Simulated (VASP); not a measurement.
# LaAl2BRu2 (P4/mmm) in VASP: single point with r2SCAN

Aim: the single point of LaAl2BRu2 with r2SCAN.

All numbers are computed with VASP 6.6.1; they aren't measurements. Logs are shortened: lines on timing, memory, paths and dates and some standing lists are left out, and cuts for length are marked.

### Step 1. The cell of the first run

The structure is tetragonal, space group P4/mmm (No. 123). Conventional cell: a = 4.214 Å, b = 4.214 Å, c = 5.680 Å, α = 90.00°, β = 90.00°, γ = 90.00°. La (site symmetry 4/mmm) has 2 B at 2.84 Å and 8 Al at 3.30 Å and 8 Ru at 3.54 Å within 3.7 Å. Al (site symmetry 4mm) has 4 Ru at 2.54 Å and 2 Al at 2.83 to 2.85 Å and 4 La at 3.30 Å and 4 B at 3.30 Å within 3.4 Å. Within 2.9 Å of B (site symmetry 4/mmm) lie 4 Ru at 2.11 Å and 2 La at 2.84 Å. Within 2.8 Å of Ru (site symmetry mmm) lie 2 B at 2.11 Å and 4 Al at 2.54 Å.

### Step 2. Single point, r2SCAN

POSCAR reads:

```
LaAl2BRu2
1.0
    4.2137028607      0.0000000000      0.0000000000
    0.0000000000      4.2137028607      0.0000000000
    0.0000000000      0.0000000000      5.6803409886
La Al B Ru
1 2 1 2
Direct
    0.0000000000      0.0000000000      0.5000000000
    0.5000000000      0.5000000000      0.2506372858
    0.5000000000      0.5000000000      0.7493627142
    0.0000000000      0.0000000000      0.0000000000
    0.0000000000      0.5000000000      0.0000000000
    0.5000000000      0.0000000000      0.0000000000
```

INCAR.step1 reads:

```
SYSTEM = LaAl2BRu2
ALGO     = Normal         ! electronic algorithm
EDIFF    = 1E-5           ! SCF threshold, eV
ENCUT    = 620            ! plane-wave cutoff, eV
GGA      = PE             ! functional
GGA_COMPAT= .FALSE.      
ISMEAR   = -1             ! smearing method
LASPH    = .TRUE.         ! aspherical terms in the spheres
LCHARG   = .FALSE.        ! write CHGCAR
LMAXMIX  = 6              ! l up to which the mixer works
LREAL    = .FALSE.        ! projectors in reciprocal space
LWAVE    = .TRUE.         ! write WAVECAR
NBANDS   = 35             ! bands
NELM     = 200            ! most SCF steps
PREC     = Accurate       ! precision mode
SIGMA    = 0.1            ! smearing width, eV
```

INCAR.step2 reads:

```
SYSTEM = LaAl2BRu2
ALGO     = Normal         ! electronic algorithm
EDIFF    = 1E-6           ! SCF threshold, eV
ENCUT    = 620            ! plane-wave cutoff, eV
GGA_COMPAT= .FALSE.      
ISIF     = 2              ! what is computed and relaxed
ISMEAR   = -1             ! smearing method
ISTART   = 1            
LASPH    = .TRUE.         ! aspherical terms in the spheres
LCHARG   = .FALSE.        ! write CHGCAR
LMAXMIX  = 6              ! l up to which the mixer works
LMIXTAU  = .TRUE.       
LREAL    = .FALSE.        ! projectors in reciprocal space
LWAVE    = .FALSE.        ! write WAVECAR
METAGGA  = R2SCAN         ! meta-GGA
NBANDS   = 35             ! bands
NELM     = 200            ! most SCF steps
PREC     = Accurate       ! precision mode
SIGMA    = 0.1            ! smearing width, eV
```

KPOINTS reads:

```
k-points
0
G
  8 8 6
  0 0 0
```

Potentials or basis: VASP PAW PBE potentials, release 64 (La, Al, B, Ru_sv).

The run is started by

```console
$ cat potpaw_PBE.64/La/POTCAR potpaw_PBE.64/Al/POTCAR potpaw_PBE.64/B/POTCAR potpaw_PBE.64/Ru_sv/POTCAR > POTCAR
$ cp INCAR.step1 INCAR
$ mpirun -np 1 vasp_std > vasp.out
$ cp INCAR.step2 INCAR
$ mpirun -np 1 vasp_std > vasp.out
```

OUTCAR:

```text
SYSTEM = LaAl2BRu2
   EDIFF = 1E-6
   ENCUT = 620
   ISIF = 2
   ISMEAR = -1
   ISTART = 1
   LASPH = .TRUE.
   LREAL = .FALSE.
   METAGGA = R2SCAN
   NELM = 200
   PREC = Accurate

 ion  position               nearest neighbor table
   1  0.000  0.000  0.500-   4 2.84   4 2.84   2 3.30   3 3.30   2 3.30   3 3.30   2 3.30   3 3.30
                             2 3.30   3 3.30
   2  0.500  0.500  0.251-   5 2.54   6 2.54   6 2.54   5 2.54   3 2.83   3 2.85   1 3.30   1 3.30
                             1 3.30   1 3.30
   3  0.500  0.500  0.749-   5 2.54   6 2.54   6 2.54   5 2.54   2 2.83   2 2.85   1 3.30   1 3.30
                             1 3.30   1 3.30
   4  0.000  0.000  0.000-   5 2.11   6 2.11   5 2.11   6 2.11   1 2.84   1 2.84
   5  0.000  0.500  0.000-   4 2.11   4 2.11   2 2.54   3 2.54   2 2.54   3 2.54
   6  0.500  0.000  0.000-   4 2.11   4 2.11   2 2.54   2 2.54   3 2.54   3 2.54

  LATTYP: Found a simple tetragonal cell.
 ALAT       =     4.2137028607
 C/A-ratio  =     1.3480639657

  Lattice vectors:

 A1 = (   4.2137028607,   0.0000000000,   0.0000000000)
 A2 = (   0.0000000000,   4.2137028607,   0.0000000000)
 A3 = (   0.0000000000,   0.0000000000,   5.6803409886)

Analysis of symmetry for initial positions (statically):
=====================================================================
 Subroutine PRICEL returns:
 Original cell was already a primitive cell.

 Routine SETGRP: Setting up the symmetry group for a
 simple tetragonal supercell.

 Subroutine GETGRP returns: Found 16 space group operations
 (whereof 16 operations were pure point group operations)
 out of a pool of 16 trial point group operations.

The static configuration has the point symmetry D_4h.

Analysis of symmetry for dynamics (positions and initial velocities):
=====================================================================
 Subroutine PRICEL returns:
 Original cell was already a primitive cell.

 Routine SETGRP: Setting up the symmetry group for a
 simple tetragonal supercell.

 Subroutine GETGRP returns: Found 16 space group operations
 (whereof 16 operations were pure point group operations)
 out of a pool of 16 trial point group operations.

The dynamic configuration has the point symmetry D_4h.

 Subroutine INISYM returns: Found 16 space group operations
 (whereof 16 operations are pure point group operations),
 and found     1 'primitive' translations

----------------------------------------------------------------------------------------

                                     Primitive cell
[... 103 lines left out ...]
   IBRION =     -1    ionic relax: 0-MD 1-quasi-New 2-CG
   NFREE  =      0    steps in history (QN), initial steepest desc. (CG)
   ISIF   =      2    stress and relaxation
   ISYM   =      2    0-nonsym 1-usesym 2-fastsym
   POTIM  = 0.5000    time-step for ionic-motion
   TEBEG  =    0.0;   TEEND  =   0.0 temperature during run
   PSTRESS=    0.0 pullay stress
   NELECT =      52.0000    total number of electrons
   NUPDOWN=      -1.0000    fix difference up-down
   EMIN   =  10.00;   EMAX   =-10.00  energy-range for DOS
   EFERMI =   0.00;   METHOD = LEGACY
   ISMEAR =    -1;   SIGMA  =   0.10  broadening in eV -4-tet -1-fermi 0-gaus
   EFERMI_NEDOS =   21; number of points for ismear=-14 and -15
   IALGO  =     38    algorithm
   IMIX   =      4    mixing-type and parameters
     AMIX     =   0.40;   BMIX     =  1.00
     AMIX_MAG =   1.60;   BMIX_MAG =  1.00
  volume/ion in A,a.u.               =      16.81       113.44
  Fermi-wavevector in a.u.,A,eV,Ry     =   1.312729  2.480699 23.446354  1.723258
  Thomas-Fermi vector in A             =   2.443101
   LORBIT       =      0    0 simple, 1 ext, 2 COOP (PROOUT), +10 PAW based schemes
   METAGGA = R2SCAN    functional components
   LHFCALC =     F    Hartree Fock is set to
   AEXX    =    0.0000 exact exchange contribution
   IVDW    =     0    specifies the selected vdW correction
   LEPSILON=     F    determine dielectric tensor
   LRPA    =     F    only Hartree local field effects (RPA)
 non-spin polarized calculation
  energy-cutoff  :      620.00
  volume of cell :      100.86
 maximum number of plane-waves:      3559
 NGX is ok and might be reduce to    36
   NGX = 17   NGY = 17   NGZ = 23

 number of electron      52.0000005 magnetization

 Free energy of the ion-electron system (eV)
  ---------------------------------------------------
  ext. energy  EPLUGINS =         0.00000000
  ---------------------------------------------------
  free energy    TOTEN  =      -105.68301234 eV

  energy without entropy =     -105.61307703  energy(sigma->0) =     -105.64804468

 E-fermi :   9.6548     XC(G=0): -12.1405

 val. band max:        9.6409893993   @ k =   0.5000   0.0000   0.0000
 cond. band min:       9.6729590034   @ k =   0.2500   0.0000   0.3333
 fundamental gap:      0.0319696041
 Fermi energy:         9.6547510416

 k-point     1 :       0.0000    0.0000    0.0000
  band No.  band energies     occupation
      1     -64.8798      2.00000
      2     -64.8420      2.00000
      3     -34.3764      2.00000
      4     -34.3764      2.00000
      5     -34.1034      2.00000
      6     -34.1034      2.00000
[... 901 lines left out ...]
     34      12.5712      0.00000
     35      12.7316      0.00000

 [... further k-points ...]

------------------------ aborting loop because EDIFF is reached ----------------------------------------

  FORCE on cell =-STRESS in cart. coord.  units (eV):
  Direction    XX          YY          ZZ          XY          YZ          ZX
  --------------------------------------------------------------------------------------
  -------------------------------------------------------------------------------------
  Total       -0.1183041     -0.1183041     -0.1789738      0.0000000      0.0000000      0.0000000
  in kB       -1.8793524     -1.8793524     -2.8431377      0.0000000      0.0000000      0.0000000
  external PRESSURE =      -2.2006142 kB  Pullay stress =       0.0000000 kB

 VOLUME and BASIS-vectors are now :
 -----------------------------------------------------------------------------
  energy-cutoff  :      620.00
  volume of cell :      100.86
      direct lattice vectors                 reciprocal lattice vectors
     4.213702861  0.000000000  0.000000000     0.237320958  0.000000000  0.000000000
     0.000000000  4.213702861  0.000000000     0.000000000  0.237320958  0.000000000
     0.000000000  0.000000000  5.680340989     0.000000000  0.000000000  0.176045769

 POSITION                                       TOTAL-FORCE (eV/Angst)
 -----------------------------------------------------------------------------------
      0.00000      0.00000      2.84017        -0.000000     -0.000000      0.000000
      2.10685      2.10685      1.42371         0.000000      0.000000     -0.007888
      2.10685      2.10685      4.25664        -0.000000      0.000000      0.007888
      0.00000      0.00000      0.00000        -0.000000     -0.000000      0.000000
      0.00000      2.10685      0.00000        -0.000000     -0.000000      0.000000
      2.10685      0.00000      0.00000        -0.000000     -0.000000      0.000000
 -----------------------------------------------------------------------------------
    total drift:                                0.000000      0.000000     -0.000000

  FREE ENERGIE OF THE ION-ELECTRON SYSTEM (eV)
  ---------------------------------------------------
  free  energy   TOTEN  =      -105.6830123426 eV

  energy  without entropy=     -105.6130770256  energy(sigma->0) =     -105.64804468
```

Wall time 10 min (1 thread of Intel Xeon Platinum 8488C (Sapphire Rapids), shared host); peak memory 0.48 GiB.

What came out:

| Item | Value |
| --- | --- |
| Free energy | -105.6830 eV |
| Pressure | -0.2 GPa |
| Largest force | 0.008 eV/Å |
| Band gap on the k mesh | zero (bands 26 and 27 overlap by 0.70 eV) |

Forces in eV/Å, atoms in the order of the input:
```
La   0.000  0.000  0.000
Al   0.000  0.000 -0.008
Al   0.000  0.000  0.008
B    0.000  0.000  0.000
Ru   0.000  0.000  0.000
Ru   0.000  0.000  0.000
```

Stress tensor (GPa, compression positive):
```
-0.19  0.00  0.00
 0.00 -0.19  0.00
 0.00  0.00 -0.28
```

Levels at points of the mesh, in eV from the Fermi level:
```tsv
k point	band 23	band 24	band 25	band 26	band 27	band 28	band 29	band 30
(0.00, 0.00, 0.00)	-1.05	-1.00	-1.00	-0.65	1.09	1.16	1.62	2.02
(0.50, 0.00, 0.00)	-2.21	-1.95	-0.70	-0.01	0.33	0.83	1.39	2.42
(0.50, 0.50, 0.00)	-1.95	-1.17	-1.17	-0.86	-0.44	1.62	1.62	2.44
(0.00, 0.00, 0.50)	-1.36	-0.96	-0.96	-0.56	-0.24	1.16	2.37	2.37
(0.50, 0.00, 0.50)	-1.85	-1.66	-1.61	-1.55	1.12	1.76	2.17	2.26
(0.50, 0.50, 0.50)	-2.22	-0.88	-0.45	-0.28	-0.28	1.54	1.54	2.33
```

Caveat: the PAW data sets were made with another functional, which shifts forces and pressure a little; spin-orbit coupling is left out, which moves the levels of the heavy elements.

The gap in the log of VASP goes by the Fermi energy; the results here count the filled bands.